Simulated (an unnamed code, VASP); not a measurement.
# Br (solid Br2 (Cmce)): VASP beside the unnamed code, part 2 of 2

One calculation is typed for both programs; each brings its own data sets. How far apart do they land? The cell is taken from a series of runs on this material, whose earlier steps may have relaxed, scaled, displaced or heated it; both programs get it as it stands.

VASP 6.6.1 and the unnamed code.

So far. Step 2 (VASP: single point, PBE0): The run ends at a pressure of 0.65 GPa, with forces up to 0.82 eV/Å.

## Step 3: unnamed code: single point, PBE0

Level of this step: the unnamed code beside VASP: Kohn-Sham DFT, plane waves, PBE0 (unnamed code).

The unnamed code runs on its default PAW (the set named soft_2) files.

The same cell, functional, mesh and smearing now go to the unnamed code.

input.yaml reads:

```yaml
crystal:
  lattice:
    - [3.5930519771, -2.0126194534, 0.0]
    - [3.5930519771, 2.0126194534, 0.0]
    - [0.0, 0.0, 8.5278582112]
  atoms:
    - { symbol: Br, position: [0.8456151291, 0.1543848709, 0.1200458156] }
    - { symbol: Br, position: [0.6543848709, 0.3456151291, 0.6200458156] }
    - { symbol: Br, position: [0.1543848709, 0.8456151291, 0.8799541844] }
    - { symbol: Br, position: [0.3456151291, 0.6543848709, 0.3799541844] }
basis:
  ecutwfc: 420
  xc_grid: 2
hamiltonian:
  xc: pbe0
kpoints:
  mp_grid: { grid: [5, 5, 3] }
scf:
  occupations: { method: fermi_dirac, width: 0.01 }
  max_iter: 150
output:
  forces: true
  stress: true
checkpoint:
  write: "../Br.pbe0.run"
  compress: false
  write_wavefunctions: false
  write_every: 100000
```

Launch:

```
dft run input.yaml --threads 8 --pin off --max-ram 13189MiB --backend cpu --events-out ev --progress --plain --runs-dir out
```

Numbers of over 12 decimals in the logs are rounded to 6 here.

The program printed:

```text
Warning: output.stress: scf.convergence.dr2_threshold = 1e-7 eV (the SCF's general default) is looser than the 4e-10 eV advised for a printed stress (1e-10 eV for each atom of the cell: 4). What an SCF threshold leaves in a stress goes as its square root, and in the free energy as the threshold itself, and one threshold admits the most on a small cell: [figures from the program's tests cut] Set scf.convergence.dr2_threshold to 4e-10 eV or tighter. The threshold is an SCF's pass mark: one that does not reach it within its budget of iterations ends unconverged, or closes short of it on a stop that the run arms, and scf.convergence.dr2_threshold's page says what that costs each kind of run
Warning: output.stress: scf.exx.energy_threshold = 1e-6 eV is looser than the 4e-8 eV advised for a stress under a hybrid functional (1e-8 eV for each atom of the cell: 4). Every SCF of the exchange loop can meet its threshold on dr2 while the loop round them stops early: no threshold on dr2 bounds what that leaves in the stress. Set scf.exx.energy_threshold to 4e-8 eV or tighter. The threshold is the loop's pass mark: a loop that does not reach it within its budget of cycles ends unconverged, and scf.exx.energy_threshold's page has the law
Engine: dft, aarch64-unknown-linux-gnu
Pseudopotentials: kind: paw
Pseudopotential: Br, paw, valence charge 7, recommended cutoff 420 eV (normal), Br.paw
Functional definition: PBE0
  parameter a = 0.25
  parameter kappa = 0.804
  parameter beta = 0.066725
  exchange = (1 - a)*pbe_x(kappa = kappa, mu = beta*pi^2/3) + a*exact_x
  correlation = pbe_c(beta = beta)
Crystal: 4 atoms, lattice volume = 123.337 Å³
Basis set: ecut = 420 eV, 2391 PW (Γ), exchange–correlation on 60×60×120 points (8 copies of the dense FFT grid, shifted against one another)
Bands: 18, of which v1, the nominal top of the filled ones, is band 14 counted from 1 (13 counted from 0)
Symmetry: 8 space group operations
Space group: Cmce (ITA 64), of the structure as read, at distance tolerance 5.0e-5 Å
k-points: 18 of 75
Non-local potential: Br, projectors of the file, l = 0: 2, l = 1: 2, l = 2: 2
PAW form: soft (Blöchl's): semilocal exchange-correlation on the pseudo side does not see the compensation charge
PAW frozen core: Br, regenerated for the run's functional, and the local potential with it (the file was generated under x = pbe(κ = 0.804, μ = 0.219515), c = pbe(β = 0.066725))
PAW one-centre angular grid: Br, 110 points (default); XC on 64 Gauss nodes
Initial density: superposition of atomic densities (neutral atoms: chi_scale 0, normalization atom), corrected by the library's trained network
Initial wavefunctions: pseudopotential atomic-orbital guess
Functional: x = pbe(κ = 0.804, μ = 0.219515), c = pbe(β = 0.066725), warm-up for x = 0.75 pbe(κ = 0.804, μ = 0.219515) + 0.25 exact, c = pbe(β = 0.066725)
SCF iter   1: F=—  HF=-11132.594799 eV  |F-HF|=—  |Δ(HF+E_count)|=         —  Δρ=1.62e-3  dr2=2.81e-3  ethr=1.77e-3  ⟨swp⟩=13.7  Hψ=1598  notcnv=0
preconditioner: auto → none  [insulator: Δε(μ)=1.289 eV  Ē_g=10.492 eV  σ=0.010 eV  W_gap=1.00  n_scr=22 (ndim 8)  ℏωp=17.7 eV  f_vac=0.000  D(μ)=0.00/eV (n_scr^D=0)]
SCF iter   2: F=—  HF=-11132.595265 eV  |F-HF|=—  |Δ(HF+E_count)|=   4.66e-4  Δρ=6.61e-4  dr2=2.96e-4  ethr=1.00e-5  ⟨swp⟩=4.3  Hψ=983  notcnv=0  defer=24
SCF iter   3: F=-11132.595475 eV  HF=-11132.595452 eV  |F-HF|=2.27e-5  |Δ(HF+E_count)|=   1.87e-4  Δρ=1.94e-4  dr2=3.15e-5  ethr=1.06e-6  ⟨swp⟩=3.6  Hψ=869  notcnv=0  defer=7
SCF 1 stopped early in 3 iterations: F = -11132.595475 eV  dr2 = 3.15e-5
  greatest PAW one-centre occupation: 0.927 electrons in one spin orbital (limit 2), on the Br atom at site 3 (counted from 0), in its partial waves of l = 0
Initial density: handed on by an earlier stage of this run
Initial wavefunctions: those handed on with the density
Functional: x = 0.75 pbe(κ = 0.804, μ = 0.219515) + 0.25 exact, c = pbe(β = 0.066725)
Frozen-core exchange: fock
SCF iter   1: F=—  HF=-11139.193357 eV  |F-HF|=—  |Δ(HF+E_count)|=         —  Δρ=5.23e-3  dr2=2.13e-2  ethr=1.12e-6  ⟨swp⟩=8.7  Hψ=1684  notcnv=0
preconditioner: auto → none  [insulator: Δε(μ)=2.957 eV  Ē_g=12.752 eV  σ=0.010 eV  W_gap=1.00  n_scr=22 (ndim 8)  ℏωp=17.7 eV  f_vac=0.000  D(μ)=0.00/eV (n_scr^D=0)]
SCF iter   2: F=—  HF=-11139.185610 eV  |F-HF|=—  |Δ(HF+E_count)|=   7.75e-3  Δρ=2.17e-3  dr2=9.53e-3  ethr=1.12e-6  ⟨swp⟩=4.0  Hψ=1155  notcnv=0
SCF iter   3: F=—  HF=-11139.212590 eV  |F-HF|=—  |Δ(HF+E_count)|=   2.70e-2  Δρ=1.34e-3  dr2=1.69e-3  ethr=1.12e-6  ⟨swp⟩=4.2  Hψ=1072  notcnv=0  defer=1
SCF iter   4: F=—  HF=-11139.213723 eV  |F-HF|=—  |Δ(HF+E_count)|=   1.13e-3  Δρ=4.41e-4  dr2=1.58e-4  ethr=1.12e-6  ⟨swp⟩=3.2  Hψ=824  notcnv=0  defer=4
iter 5 solved again at ethr=1.39e-8 eV; its pass at ethr=4.95e-7 eV (dr2=3.89e-6 eV) is discarded
SCF iter   5: F=—  HF=-11139.213679 eV  |F-HF|=—  |Δ(HF+E_count)|=   4.41e-5  Δρ=8.64e-5  dr2=1.87e-5  ethr=1.39e-8  ⟨swp⟩=3.0  Hψ=1212  notcnv=0
SCF iter   6: F=-11139.213746 eV  HF=-11139.213747 eV  |F-HF|=8.04e-7  |Δ(HF+E_count)|=   6.87e-5  Δρ=5.26e-5  dr2=3.45e-6  ethr=1.34e-8  ⟨swp⟩=3.7  Hψ=848  notcnv=0  defer=2
SCF 2 stopped early in 6 iterations: F = -11139.213746 eV  dr2 = 3.45e-6
  Residual-converged pass: ⟨swp⟩=4.0  Hψ=965  notcnv=0  max |occ|·‖R‖ = 6.4e-6 eV (tolerance 6.7e-6 eV)  dr2=3.45e-6  dr2_onsite=2.33e-7  max |Δocc| = 0.0e0
hybrid outer 1: dexx = +3.934e-2 eV, tail = 4.63e-5 eV
Frozen-core exchange: fock
SCF iter   1: F=—  HF=-11139.214902 eV  |F-HF|=—  |Δ(HF+E_count)|=         —  Δρ=5.46e-5  dr2=1.43e-6  ethr=8.27e-7  ⟨swp⟩=4.5  Hψ=946  notcnv=0
preconditioner: auto → none  [insulator: Δε(μ)=3.069 eV  Ē_g=12.796 eV  σ=0.010 eV  W_gap=1.00  n_scr=22 (ndim 8)  ℏωp=17.7 eV  f_vac=0.000  D(μ)=0.00/eV (n_scr^D=0)]
SCF iter   2: F=—  HF=-11139.214901 eV  |F-HF|=—  |Δ(HF+E_count)|=   3.35e-7  Δρ=1.81e-5  dr2=2.12e-7  ethr=4.66e-9  ⟨swp⟩=3.1  Hψ=721  notcnv=0
SCF iter   3: F=—  HF=-11139.214902 eV  |F-HF|=—  |Δ(HF+E_count)|=   4.09e-7  Δρ=5.67e-6  dr2=3.66e-8  ethr=4.01e-10  ⟨swp⟩=3.4  Hψ=785  notcnv=0  defer=4
SCF iter   4: F=—  HF=-11139.214902 eV  |F-HF|=—  |Δ(HF+E_count)|=   1.01e-8  Δρ=7.37e-7  dr2=6.52e-9  ethr=1.05e-10  ⟨swp⟩=3.3  Hψ=685  notcnv=0  defer=2
SCF iter   5: F=—  HF=-11139.214902 eV  |F-HF|=—  |Δ(HF+E_count)|=   2.35e-8  Δρ=1.19e-6  dr2=1.73e-9  ethr=2.09e-12  ⟨swp⟩=4.4  Hψ=1015  notcnv=0  defer=4
SCF iter   6: F=-11139.214902 eV  HF=-11139.214902 eV  |F-HF|=5.82e-11  |Δ(HF+E_count)|=   1.27e-9  Δρ=3.39e-7  dr2=1.30e-10  ethr=2.09e-12  ⟨swp⟩=3.4  Hψ=780  notcnv=0  defer=5
SCF 3 converged in 6 iterations: F = -11139.214902 eV  dr2 = 1.30e-10
  Residual-converged pass: ⟨swp⟩=3.4  Hψ=687  notcnv=0  max |occ|·‖R‖ = 6.2e-7 eV (tolerance 6.3e-7 eV)  dr2=1.30e-10  dr2_onsite=4.62e-12  max |Δocc| = 0.0e0
hybrid outer 2: dexx = +1.197e-6 eV, tail = 2.23e-8 eV, Δε = 1.11e-3 eV (about 2.29e-5 eV left of the loop's levels), ΔF = 9.09e-3 eV/Å (tail 1.04e-3)
Frozen-core exchange: fock
SCF iter   1: F=—  HF=-11139.214902 eV  |F-HF|=—  |Δ(HF+E_count)|=         —  Δρ=1.39e-6  dr2=8.21e-10  ethr=3.99e-10  ⟨swp⟩=7.1  Hψ=1060  notcnv=0
preconditioner: auto → none  [insulator: Δε(μ)=3.070 eV  Ē_g=12.795 eV  σ=0.010 eV  W_gap=1.00  n_scr=22 (ndim 8)  ℏωp=17.7 eV  f_vac=0.000  D(μ)=0.00/eV (n_scr^D=0)]
SCF iter   2: F=-11139.214902 eV  HF=-11139.214902 eV  |F-HF|=7.64e-11  |Δ(HF+E_count)|=  8.37e-11  Δρ=6.93e-7  dr2=1.98e-10  ethr=2.92e-12  ⟨swp⟩=4.0  Hψ=632  notcnv=0  defer=4
SCF 4 converged in 2 iterations: F = -11139.214902 eV  dr2 = 1.98e-10
  Residual-converged pass: ⟨swp⟩=3.0  Hψ=723  notcnv=0  max |occ|·‖R‖ = 8.2e-7 eV (tolerance 8.9e-7 eV)  dr2=2.00e-10  dr2_onsite=2.74e-11  max |Δocc| = 0.0e0
hybrid outer 3: dexx = +4.858e-10 eV, tail = 4.65e-10 eV, Δε = 9.69e-6 eV (about 1.24e-6 eV left of the loop's levels), ΔF = 2.05e-5 eV/Å (tail 5.80e-5)
hybrid SCF converged: 3 outer / 14 inner (+3 warm-up), last move |dexx| = 4.86e-10 eV, tail = 4.65e-10 eV
Stability not checked: this state was not tested for a lower state beside it, because the functional holds exact exchange (a hybrid, or Hartree-Fock), whose exchange loop this test does not read (fock_operator; see scf.lower_state_search)
Free energy (F): -11139.214902 eV
Frozen-core exchange: fock
Harris-Foulkes:  -11139.214902 eV  (|F-HF|=7.64e-11)
Internal energy: -11139.214902 eV  (E = F + TS)
E sigma→0 (E₀):  -11139.214902 eV
Fermi energy:    2.993035 eV
--- Per-component energies (eV) ---
  E_band       = -134.168388
  E_kinetic    = 524.511985
  E_local      = -873.307499  (includes V_loc(G=0)·N_el)
  E_nonlocal   = 280.190065
  E_hartree    = 217.067313
  E_xc         = -804.454046
  E_vxc        = -314.512133  (∫ρ·V_xc dr)
  E_exx        = -63.046761  (= α·E_x^exact, valence–valence)
  E_paw        = -9178.215169  (= ΣΔE_a)
  E_vpaw       = -59.091967  (= ΣTr[D̂ρ^β])
  E_aug_tail   = 0.000000  (compensation charges beyond the density's cutoff)
  E_ewald      = -1240.580562
  E_core_change = -1.380228  (= ΣΔE_core)
  E_smearing   = -0.000000  (= −TS)
  E_closure    = -0.000001  (closes the sum)
  Σ components = -11139.214902   (vs F -11139.214902, Δ=0.00e0)
--- Forces (eV/Å), atoms counted from 1 ---
  atom   1  Br    -0.00000000    -0.38220126    -0.71432876
  atom   2  Br     0.00000000     0.38220126    -0.71432876
  atom   3  Br     0.00000000     0.38220126     0.71432876
  atom   4  Br    -0.00000000    -0.38220126     0.71432876
  max |Σ_I F_I| component: 2.22e-16 eV/Å
--- Stress (GPa, compression-positive) ---
        0.880286       0.000000       0.000000
        0.000000       1.583059       0.000000
        0.000000       0.000000      -0.062770
  P = ⅓ Tr σ = 0.8002 GPa (8.002 kbar)
--- Band table (eV; the first three rows and the last of 18) ---
  k-point 0: bands = [... 10 lower, -0.0762, 0.6483, 0.7988, 1.3580, 4.5380]
  k-point 1: bands = [... 10 lower, 0.0527, 0.5722, 0.8845, 1.2209, 4.6541]
  k-point 2: bands = [... 10 lower, 0.5061, 0.6748, 1.0480, 1.1998, 4.6282]
  k-point 17: bands = [... 10 lower, -0.1309, -0.0273, 0.6651, 0.8817, 4.9759]
  guard bands above this table: 3 of the run's 18 bands. The solve was not asked for them (output.publish_guard_bands: true or output.eigenvalues: true publishes all)
```

The job ended after 30 s (8 threads of Arm Neoverse N1, shared host).

In the SCF lines HF is the Harris–Foulkes energy and dr2 the Hartree energy of the density residual, in eV; the loop may stop once dr2 is under the threshold and the program's other checks hold. Hψ counts applications of the Hamiltonian.

The run ends at a pressure of 0.80 GPa, with forces up to 0.81 eV/Å.

## Step 4: Comparison

Known differences besides the potentials themselves: exact exchange at q = 0 is treated differently, which shows on coarse meshes; VASP keeps PBE cores, the unnamed code makes them for the functional; the cutoff is 420 eV in the unnamed code and 400 eV in VASP; VASP takes a coarser grid for exact exchange (PRECFOCK = Fast). Total energies have different zeros and are not compared.

The two programs side by side:

```csv
quantity,unnamed code,VASP,difference
pressure (GPa),0.80,0.65,+0.15
gap on the k mesh (eV),3.070,3.083,-0.014
```

Forces (eV/Å; atoms numbered as in POSCAR):

```csv
atom,"unnamed code x, y, z","VASP x, y, z"
Br1,"0.000, -0.382, -0.714","0.000, -0.389, -0.719"
Br2,"0.000, 0.382, -0.714","0.000, 0.389, -0.719"
Br3,"0.000, 0.382, 0.714","0.000, 0.389, 0.719"
Br4,"0.000, -0.382, 0.714","0.000, -0.389, 0.719"
```

The forces differ by 4.7 meV/Å r.m.s., which is 1.0 % of the r.m.s. force of 0.472 eV/Å (both taken over all components). A gap on the mesh is an upper bound, since the band edges may lie between its points.

## Step 5: Results

- r.m.s. force difference (single point, PBE0): 0.99 % of the r.m.s. force

What this shows: The r.m.s. force difference is 0.99 % of the r.m.s. force (single point, PBE0), within the 3 % picked in this series as the mark of a large difference. Such differences can come from data sets, numerical settings and the points named under the comparisons, not from the functional's error against experiment.

[Lines on the potential files, build, host, timing and source positions are cut from VASP's logs without a mark.]

[Logs are printed without paths, hosts, clocks, repeated set-up lines and the standing remarks that a program may print on its own settings, such as how far it seeks lower states.]

[Hosts, paths, dates, database ids (printed as entryN), source tags and the programs' standing remarks are cut or masked in the printed files.]

[VASP runs that did not converge can be left out without a line of their own.]
